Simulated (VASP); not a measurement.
# NaSi11HN16 (a cell with a defect) in VASP: further runs, part 2 of 3

VASP 6.6.1.

### 3 Single point, PBE

INCAR

```
SYSTEM = NaSi11HN16
PREC = Accurate
ENCUT = 520
EDIFF = 1E-6
ISMEAR = 0
SIGMA = 0.01
LREAL = .FALSE.
LASPH = .TRUE.
NELM = 120
ALGO = Normal
ISIF = 2
LWAVE = .FALSE.
LCHARG = .TRUE.
GGA = PE
LELF = .TRUE.
LVHAR = .TRUE.
NBANDS = 86
GGA_COMPAT = .FALSE.
```

KPOINTS

```
Automatic mesh
0
Gamma
  1 1 1
  0.25 0.25 0.25
```

POSCAR

```
NaSi11HN16
1.0
    7.6633883346      0.0000000000      0.0000000000
   -3.8316941673      6.6366889768      0.0000000000
    0.0000000000      0.0000000000      5.8522779955
Si N Na H
11 16 1 1
Direct
    0.2373854376      0.8300459727      0.3832228580
    0.4155113355      0.2046266574      0.1248487930
    0.8311693916      0.5905100922      0.1224446811
    0.1712149545      0.4245067377      0.3520958404
    0.5978105231      0.7620308243      0.3678499818
    0.7722539806      0.1671922260      0.1195270323
    0.2365657304      0.8306808345      0.8591649161
    0.8406278017      0.5999756437      0.6221863636
    0.1727546292      0.4226730923      0.8804862945
    0.5972194856      0.7617469423      0.8705345519
    0.7927869500      0.1677969395      0.6180390639
    0.3420987626      0.6748898516      0.3684862921
    0.6679197255      0.3243013082      0.1233283732
    0.9738193435      0.6653554956      0.3696090826
    0.3049090836      0.9559678133      0.1216896404
    0.6771677520      0.6976475033      0.1197800624
    0.3104150095      0.3215033828      0.2563933752
    0.0160692745      0.3607847516      0.1151148976
    0.7202446630      0.0262568393      0.3685577080
    0.3411696487      0.6741946042      0.8657378215
    0.7072151228      0.3381437050      0.6358398959
    0.9741520623      0.6740564857      0.8758810679
    0.2945810576      0.9661951174      0.6207865740
    0.6641928883      0.6825911274      0.6192972229
    0.3156336296      0.3229608700      0.9790382352
    0.0599198561      0.3217369874      0.6155425589
    0.7178132777      0.0260407628      0.8685572560
    0.3834789514      0.2814195136      0.6122305493
    0.6460082568      0.3078364533      0.7975378632
```

Potentials or basis: VASP PAW PBE potentials, release 64 (Si, N, Na_pv, H).

Started as:

```sh
cat potpaw_PBE.64/Si/POTCAR potpaw_PBE.64/N/POTCAR potpaw_PBE.64/Na_pv/POTCAR potpaw_PBE.64/H/POTCAR > POTCAR
mpirun -np 1 vasp_std > vasp.out
```

It took 4.7 min on 1 thread of Intel Xeon 8259CL, shared host; peak memory 0.5 GiB.

The run converged. Its results:

```
Free energy            : -221.5736 eV
Pressure               : 8.6 GPa
Largest force          : 0.191 eV/Å
Band gap on the k mesh : 3.32 eV
```

Forces on the atoms (eV/Å):
```
Si  -0.086 -0.114 -0.018
Si  -0.098  0.031 -0.038
Si   0.004 -0.041  0.009
Si   0.023  0.004  0.014
Si   0.019 -0.085  0.011
Si   0.082  0.100 -0.052
Si  -0.055 -0.092  0.052
Si   0.044 -0.019 -0.056
Si   0.062 -0.020 -0.043
Si   0.025 -0.083  0.019
Si   0.061  0.072 -0.017
N   -0.017  0.013  0.069
N    0.120  0.080 -0.059
N    0.085  0.095  0.076
N   -0.006 -0.067 -0.005
N   -0.016  0.007  0.023
N   -0.024  0.062 -0.005
N   -0.130 -0.128  0.056
N   -0.044  0.071  0.016
N   -0.046  0.022  0.079
N   -0.007 -0.006 -0.092
N    0.088  0.058 -0.093
N    0.034 -0.017 -0.009
N   -0.038  0.031  0.044
N   -0.026 -0.054 -0.097
N   -0.038 -0.055  0.072
N   -0.005  0.085  0.032
Na  -0.004  0.048  0.011
H   -0.007  0.001  0.002
```

Stress tensor (GPa, compression positive):
```
11.62 -1.74 -0.46
-1.74  9.97  0.26
-0.46  0.26  4.09
```

Levels at points of the mesh, in eV from the valence-band top:
```
           k point  band 64  band 65  band 66  band 67  band 68  band 69
(0.25, 0.25, 0.25)    -0.76    -0.51     0.00     3.38     4.60     4.88
```

### 4 Single point, PBE, collinear spin

INCAR

```
SYSTEM = NaSi11HN16
PREC = Accurate
ENCUT = 520
EDIFF = 1E-6
ISMEAR = -1
SIGMA = 0.01
LREAL = .False.
LASPH = .True.
NELM = 200
ALGO = Normal
ISIF = 2
LWAVE = .False.
LCHARG = .False.
ISPIN = 2
MAGMOM = 0 0 0 0 0 0 0 0 0 0 0 0.02 0 0 0 0 0.35 0 0 0.02 0 0 0 0 0.34 0 0 0.02 0
LORBIT = 11
NUPDOWN = 1.0
GGA = PE
NBANDS = 90
NELECT = 133.0
GGA_COMPAT = .False.
```

KPOINTS

```
regular mesh
0
Gamma
  1 1 1
  0 0 0
```

POSCAR

```
NaSi11HN16
1.0
    7.6633883346      0.0000000000      0.0000000000
   -3.8316941673      6.6366889768      0.0000000000
    0.0000000000      0.0000000000      5.8522779955
Si N Na H
11 16 1 1
Direct
    0.2353828652      0.8302193274      0.3757494658
    0.4020814731      0.2241167354      0.1152242561
    0.8258896717      0.5914294431      0.1238892738
    0.1767046058      0.4180672183      0.3526335246
    0.5941766189      0.7636309547      0.3677893611
    0.7691810252      0.1722320483      0.1191730654
    0.2353467768      0.8288149529      0.8680209811
    0.8452964357      0.6084264786      0.6237115312
    0.1799788101      0.4130038590      0.8716943949
    0.5948781657      0.7637481240      0.8697136684
    0.7916166088      0.1711292846      0.6182906893
    0.3384104752      0.6747179594      0.3628538075
    0.6633895315      0.3276528851      0.1240797101
    0.9719393053      0.6672901755      0.3667748746
    0.3041567086      0.9685161979      0.1219823486
    0.6791712404      0.7056978413      0.1195337250
    0.3354654993      0.3356108464      0.3092751210
    0.0214558936      0.3476228794      0.1108281992
    0.7118685370      0.0289422885      0.3685922415
    0.3383110317      0.6710016365      0.8719339617
    0.7189532417      0.3485514684      0.6469636853
    0.9730310030      0.6779680658      0.8817607297
    0.2868842286      0.9490947400      0.6222647416
    0.6745539107      0.6978827488      0.6186328367
    0.3352995568      0.3225121447      0.9041985571
    0.0521169754      0.3242362278      0.6111459867
    0.7104742838      0.0280025425      0.8684183908
    0.4123229680      0.2559455786      0.5982481232
    0.6615512524      0.3233377468      0.8111091744
```

Potentials or basis: VASP PAW PBE potentials, release 64 (Si, N, Na_pv, H).

Started as:

```sh
cat potpaw_PBE.64/Si/POTCAR potpaw_PBE.64/N/POTCAR potpaw_PBE.64/Na_pv/POTCAR potpaw_PBE.64/H/POTCAR > POTCAR
mpirun -np 1 vasp_gam > vasp.out
```

OUTCAR:

```text
SYSTEM = NaSi11HN16
   PREC = Accurate
   ENCUT = 520
   EDIFF = 1E-6
   ISMEAR = -1
   LREAL = .False.
   LASPH = .True.
   NELM = 200
   ISIF = 2
   ISPIN = 2
   LORBIT = 11
   NUPDOWN = 1.0
   GGA = PE
   NELECT = 133.0

 ion  position               nearest neighbor table
   1  0.235  0.830  0.376-  23 1.65  12 1.73  15 1.75  14 1.77   7 2.88   4 2.96   7 2.97   8 2.97
                             2 3.04   5 3.04   3 3.10
   2  0.402  0.224  0.115-  17 1.65  25 1.66  15 1.71  13 1.75  28 2.84   7 3.01   6 3.03   1 3.04
                             3 3.05   9 3.08   4 3.11
   3  0.826  0.591  0.124-  14 1.72  22 1.72  16 1.74  13 1.77   8 2.93   8 2.93   6 3.02   5 3.05
                             2 3.05  10 3.07   1 3.10   7 3.11
   4  0.177  0.418  0.353-  17 1.65  12 1.72  26 1.74  18 1.75   9 2.82   1 2.96   5 2.96  11 3.02
                             9 3.04   6 3.05   2 3.11
   5  0.594  0.764  0.368-  12 1.72  16 1.74  24 1.76  19 1.76  10 2.91  10 2.94   4 2.96   1 3.04
                             3 3.05  11 3.08   6 3.09   8 3.11
   6  0.769  0.172  0.119-  18 1.72  13 1.74  19 1.75  27 1.76  11 2.93  11 2.94   3 3.02   2 3.03
                             4 3.05   5 3.09  10 3.09   9 3.10
   7  0.235  0.829  0.868-  23 1.65  20 1.74  22 1.75  15 1.75   1 2.88   8 2.96   1 2.97   9 3.00
                             2 3.01  10 3.04   3 3.11
   8  0.845  0.608  0.624-  14 1.72  21 1.73  22 1.73  24 1.75   3 2.93   3 2.93   7 2.96   1 2.97
                            10 3.08   5 3.11
   9  0.180  0.413  0.872-  25 1.66  20 1.73  18 1.75  26 1.76   4 2.82  10 2.96  11 3.00   7 3.00
                             4 3.04   2 3.08   6 3.10
  10  0.595  0.764  0.870-  20 1.72  16 1.74  27 1.76  24 1.76   5 2.91   5 2.94   9 2.96   7 3.04
                             3 3.07   8 3.08  11 3.08   6 3.09
  11  0.792  0.171  0.618-  21 1.72  26 1.74  19 1.74  27 1.75   6 2.93   6 2.94   9 3.00   4 3.02
                             5 3.08  10 3.08
  12  0.338  0.675  0.363-   4 1.72   5 1.72   1 1.73
  13  0.663  0.328  0.124-   6 1.74   2 1.75   3 1.77
  14  0.972  0.667  0.367-   3 1.72   8 1.72   1 1.77
  15  0.304  0.969  0.122-   2 1.71   1 1.75   7 1.75
  16  0.679  0.706  0.120-   3 1.74   5 1.74  10 1.74
  17  0.335  0.336  0.309-   4 1.65   2 1.65  28 1.98
  18  0.021  0.348  0.111-   6 1.72   4 1.75   9 1.75
[... 338 lines left out ...]
      4     -11.9547      1.00000
      5     -10.5289      1.00000
      6     -10.3014      1.00000
[... 70 lines left out ...]
     77      12.3701      0.00000
     78      13.0710      0.00000
 [bands above 78 left out]

------------------------ aborting loop because EDIFF is reached ----------------------------------------

  FORCE on cell =-STRESS in cart. coord.  units (eV):
  Direction    XX          YY          ZZ          XY          YZ          ZX
  --------------------------------------------------------------------------------------
  -------------------------------------------------------------------------------------
  Total       27.5994924     20.3973996     42.4512425     -3.3409633      0.7228239      0.2449767
  in kB      148.5642898    109.7964100    228.5092272    -17.9839481      3.8908621      1.3186761
  external PRESSURE =     162.2899757 kB  Pullay stress =       0.0000000 kB

 VOLUME and BASIS-vectors are now :
 -----------------------------------------------------------------------------
  energy-cutoff  :      520.00
  volume of cell :      297.64
      direct lattice vectors                 reciprocal lattice vectors
     7.663388335  0.000000000  0.000000000     0.130490581  0.075338772  0.000000000
    -3.831694167  6.636688977  0.000000000     0.000000000  0.150677545  0.000000000
     0.000000000  0.000000000  5.852277995     0.000000000  0.000000000  0.170873633

 POSITION                                       TOTAL-FORCE (eV/Angst)
 -----------------------------------------------------------------------------------
     -1.37732      5.50991      2.19899        -0.064322      0.351403      0.444505
      2.22256      1.48739      0.67432         0.534356      0.015376     -0.013962
      4.06294      3.92513      0.72503         0.134572      0.281185     -0.057400
     -0.24775      2.77458      2.06371        -0.563269      0.001465      0.213255
      1.62741      5.06798      2.15241         0.349692     -0.142380     -0.097508
      5.23459      1.14305      0.69743         0.164708     -0.230462     -0.078474
[... 21 lines left out ...]
      2.17909      1.69863      3.50111        -0.211980      0.042570      0.020253
      3.83079      2.14589      4.74684         0.118827      0.061828     -0.436990
 -----------------------------------------------------------------------------------
    total drift:                                0.000123     -0.000161     -0.000702

  FREE ENERGIE OF THE ION-ELECTRON SYSTEM (eV)
  ---------------------------------------------------
  free  energy   TOTEN  =      -210.6771379641 eV

  energy  without entropy=     -210.6771379641  energy(sigma->0) =     -210.67713796

 total charge

# of ion       s       p       d       tot
------------------------------------------
    1        0.668   1.016   0.000   1.684
    2        0.691   1.061   0.000   1.752
    3        0.675   0.979   0.000   1.654
    4        0.676   1.021   0.000   1.697
    5        0.666   0.959   0.000   1.626
    6        0.669   0.978   0.000   1.647
[... 21 lines left out ...]
   28        0.136   6.082   0.000   6.218
   29        0.620   0.101   0.000   0.721
--------------------------------------------------
tot         27.609  61.117   0.000  88.726

 magnetization (x)

# of ion       s       p       d       tot
------------------------------------------
    1        0.000   0.000   0.000   0.000
    2       -0.004  -0.004   0.000  -0.008
    3       -0.000   0.000   0.000  -0.000
    4       -0.001  -0.002   0.000  -0.003
    5       -0.000   0.000   0.000  -0.000
    6       -0.000  -0.000   0.000  -0.001
[... 21 lines left out ...]
   28       -0.002   0.028   0.000   0.026
   29        0.000  -0.000   0.000  -0.000
--------------------------------------------------
tot          0.011   0.725   0.000   0.736
```

It took 1.9 min on 1 thread of Intel Xeon 8259CL, shared host; peak memory 0.54 GiB.

What came out:

```
Free energy                                           : -210.6771 eV
Largest force                                         : 1.356 eV/Å
Net moment                                            : 1.00 μB per cell
Site moments                                          : Si +0.00, -0.01, -0.00 (each value once); N +0.01, -0.00, +0.35, +0.00, +0.34 (each value once); Na +0.03; H -0.00 μB
Valence electrons inside the program's atomic spheres : Si 1.68, 1.75, 1.65, 1.70, 1.63, 1.66 (each value once); N 3.99, 3.96, 3.97, 3.94, 3.95, 3.98, 4.03, 3.92 (each value once); Na 6.22; H 0.72
```

Forces on the atoms (eV/Å):
```
Si  -0.064  0.351  0.445
Si   0.534  0.015 -0.014
Si   0.135  0.281 -0.057
Si  -0.563  0.001  0.213
Si   0.350 -0.142 -0.098
Si   0.165 -0.230 -0.078
Si  -0.208  0.370 -0.363
Si   0.384  0.288  0.008
Si  -0.548 -0.059 -0.248
Si   0.383 -0.026  0.147
Si   0.192 -0.193  0.007
N    0.005 -0.067  0.137
N   -0.439 -0.239 -0.227
N   -0.458 -0.283  0.351
N    0.163 -0.415  0.056
N   -0.399  0.339  0.055
N    0.207 -0.128 -0.137
N    0.105  0.177  0.106
N   -0.009  0.733  0.078
N    0.001 -0.058 -0.034
N    0.262  0.077  0.445
N   -0.410 -0.082 -0.369
N   -0.037 -1.351 -0.112
N   -0.406  0.212 -0.044
N    0.113 -0.085  0.083
N    0.579 -0.039  0.040
N    0.059  0.449  0.028
Na  -0.212  0.043  0.020
H    0.119  0.062 -0.437
```

Caveat: the k points lie up to 1.07 Å⁻¹ apart, too coarse for converged energies, forces and pressures; the cell carries a net charge on a neutralising background, which shifts energy and pressure; the cell is charged against a uniform background, so pressure and absolute levels hang on convention; the total moment is fixed, so each spin has its own Fermi level and the state may be an excited one.

[end of part 2 of 3]
